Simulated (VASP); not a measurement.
# CuPd (Pm-3m) in VASP: notebook, part 2 of 2

VASP 6.6.1. The steps go on from the part before.

### Step 4. Single point, r2SCAN

This run uses another cell than the first one, of 13.53 Å³/atom.

The input, POSCAR:

```
CuPd
1.0
    3.0020583700      0.0000000000      0.0000000000
    0.0000000000      3.0020583700      0.0000000000
    0.0000000000      0.0000000000      3.0020583700
Cu Pd
1 1
Direct
    0.0000000000      0.0000000000      0.0000000000
    0.5000000000      0.5000000000      0.5000000000
```

The input, INCAR.step1:

```
SYSTEM = CuPd
PREC = Accurate
ENCUT = 520
ISMEAR = -1
SIGMA = 0.1
LREAL = .False.
LASPH = .True.
NELM = 60
NBANDS = 18
GGA = PE
ALGO = Normal
EDIFF = 1E-4
LWAVE = .True.
LCHARG = .False.
```

The input, INCAR.step2:

```
SYSTEM = CuPd
PREC = Accurate
ENCUT = 520
EDIFF = 1E-7
ISMEAR = -1
SIGMA = 0.1
LREAL = .False.
LASPH = .True.
NELM = 60
ALGO = Normal
ISIF = 2
LWAVE = .False.
LCHARG = .False.
METAGGA = R2SCAN
LMIXTAU = .True.
NBANDS = 18
ISTART = 1
```

The input, KPOINTS:

```
Automatic mesh
0
Gamma
  11 11 11
  0 0 0
```

Potentials or basis: VASP PAW PBE potentials, release 64 (Cu, Pd).

On the command line:

```
> cat potpaw_PBE.64/Cu/POTCAR potpaw_PBE.64/Pd/POTCAR > POTCAR
> cp INCAR.step1 INCAR
> mpirun -np 1 vasp_std > vasp.out
> cp INCAR.step2 INCAR
> mpirun -np 1 vasp_std > vasp.out
```

OUTCAR:

```text
SYSTEM = CuPd
   PREC = Accurate
   ENCUT = 520
   EDIFF = 1E-7
   ISMEAR = -1
   LREAL = .False.
   LASPH = .True.
   NELM = 60
   ISIF = 2
   METAGGA = R2SCAN
   ISTART = 1

 ion  position               nearest neighbor table
   1  0.000  0.000  0.000-   2 2.60   2 2.60   2 2.60   2 2.60   2 2.60   2 2.60   2 2.60   2 2.60

   2  0.500  0.500  0.500-   1 2.60   1 2.60   1 2.60   1 2.60   1 2.60   1 2.60   1 2.60   1 2.60

  LATTYP: Found a simple cubic cell.
 ALAT       =     3.0020583700

  Lattice vectors:

 A1 = (   3.0020583700,   0.0000000000,   0.0000000000)
 A2 = (   0.0000000000,   3.0020583700,   0.0000000000)
 A3 = (   0.0000000000,   0.0000000000,   3.0020583700)

Analysis of symmetry for initial positions (statically):
=====================================================================
 Subroutine PRICEL returns:
 Original cell was already a primitive cell.

 Routine SETGRP: Setting up the symmetry group for a
 simple cubic supercell.

 Subroutine GETGRP returns: Found 48 space group operations
 (whereof 48 operations were pure point group operations)
 out of a pool of 48 trial point group operations.

[... 155 lines left out ...]
  ---------------------------------------------------
  ext. energy  EPLUGINS =         0.00000000
  ---------------------------------------------------
  free energy    TOTEN  =       -34.05096793 eV

  energy without entropy =      -34.00961858  energy(sigma->0) =      -34.03029326

 E-fermi :   8.0400     XC(G=0): -13.7905

 val. band max:        7.9857383602   @ k =   0.4545   0.1818   0.0909
 cond. band min:       8.0902789127   @ k =   0.3636   0.3636   0.0909
 fundamental gap:      0.1045405525
 Fermi energy:         8.0399855689

 k-point     1 :       0.0000    0.0000    0.0000
  band No.  band energies     occupation
      1       0.1994      2.00000
      2       3.4123      2.00000
      3       3.4123      2.00000
      4       5.5313      2.00000
      5       5.5313      2.00000
      6       5.5313      2.00000
[... 481 lines left out ...]
      5       5.3749      2.00000
      6       6.2012      2.00000
[... 10 lines left out ...]
     17      27.3046      0.00000
     18      27.9449      0.00000

 [... further k-points ...]
[... 5 lines left out ...]
  --------------------------------------------------------------------------------------
  -------------------------------------------------------------------------------------
  Total       -0.4943799     -0.4943799     -0.4943799     -0.0000000      0.0000000     -0.0000000
  in kB      -29.2761535    -29.2761535    -29.2761535     -0.0000000      0.0000000     -0.0000000
  external PRESSURE =     -29.2761535 kB  Pullay stress =       0.0000000 kB

 VOLUME and BASIS-vectors are now :
 -----------------------------------------------------------------------------
  energy-cutoff  :      520.00
  volume of cell :       27.06
      direct lattice vectors                 reciprocal lattice vectors
     3.002058370  0.000000000  0.000000000     0.333104782  0.000000000  0.000000000
     0.000000000  3.002058370  0.000000000     0.000000000  0.333104782  0.000000000
     0.000000000  0.000000000  3.002058370     0.000000000  0.000000000  0.333104782

 POSITION                                       TOTAL-FORCE (eV/Angst)
 -----------------------------------------------------------------------------------
      0.00000      0.00000      0.00000         0.000000      0.000000      0.000000
      1.50103      1.50103      1.50103         0.000000      0.000000      0.000000
 -----------------------------------------------------------------------------------
    total drift:                                0.000000      0.000000     -0.000000

  FREE ENERGIE OF THE ION-ELECTRON SYSTEM (eV)
  ---------------------------------------------------
  free  energy   TOTEN  =       -34.0509679331 eV

  energy  without entropy=      -34.0096185826  energy(sigma->0) =      -34.03029326
```

OSZICAR.step1:

```text
N       E                     dE             d eps       ncg     rms          rms(c)
DAV:   1     0.119158214122E+03    0.11916E+03   -0.10213E+04  2194   0.164E+03
DAV:   2    -0.596194486441E+01   -0.12512E+03   -0.11666E+03  2042   0.283E+02
DAV:   3    -0.104633579326E+02   -0.45014E+01   -0.43809E+01  2376   0.642E+01
DAV:   4    -0.105365923207E+02   -0.73234E-01   -0.73165E-01  2610   0.659E+00
DAV:   5    -0.105389233691E+02   -0.23310E-02   -0.23310E-02  2660   0.121E+00    0.124E+01
DAV:   6    -0.117168876324E+02   -0.11780E+01   -0.23967E+01  2146   0.161E+02    0.102E+01
DAV:   7    -0.924563126592E+01    0.24713E+01   -0.48452E+00  2584   0.827E+01    0.237E+00
DAV:   8    -0.921214394251E+01    0.33487E-01   -0.35746E-01  2766   0.136E+01    0.167E+00
DAV:   9    -0.920695174470E+01    0.51922E-02   -0.10510E-02  3004   0.139E+00    0.436E-01
DAV:  10    -0.920484906569E+01    0.21027E-02   -0.13044E-02  2318   0.506E+00    0.155E-01
DAV:  11    -0.920456095313E+01    0.28811E-03   -0.83865E-04  2696   0.105E+00    0.406E-02
DAV:  12    -0.920454004705E+01    0.20906E-04   -0.30911E-05  1136   0.219E-01
   1 F= -.92045400E+01 E0= -.91810996E+01  d E =-.468809E-01
```

Run time: 2.2 min. Hardware: 1 thread of Intel Xeon 8259CL, shared host; peak memory 0.16 GiB.

What came out:

* Free energy: -34.0510 eV
* Pressure: -2.9 GPa
* Band gap on the k mesh: zero (an odd number of electrons rules out a gap without spin polarisation)

Caveat: the PAW data sets were made with another functional, which shifts forces and pressure a little.
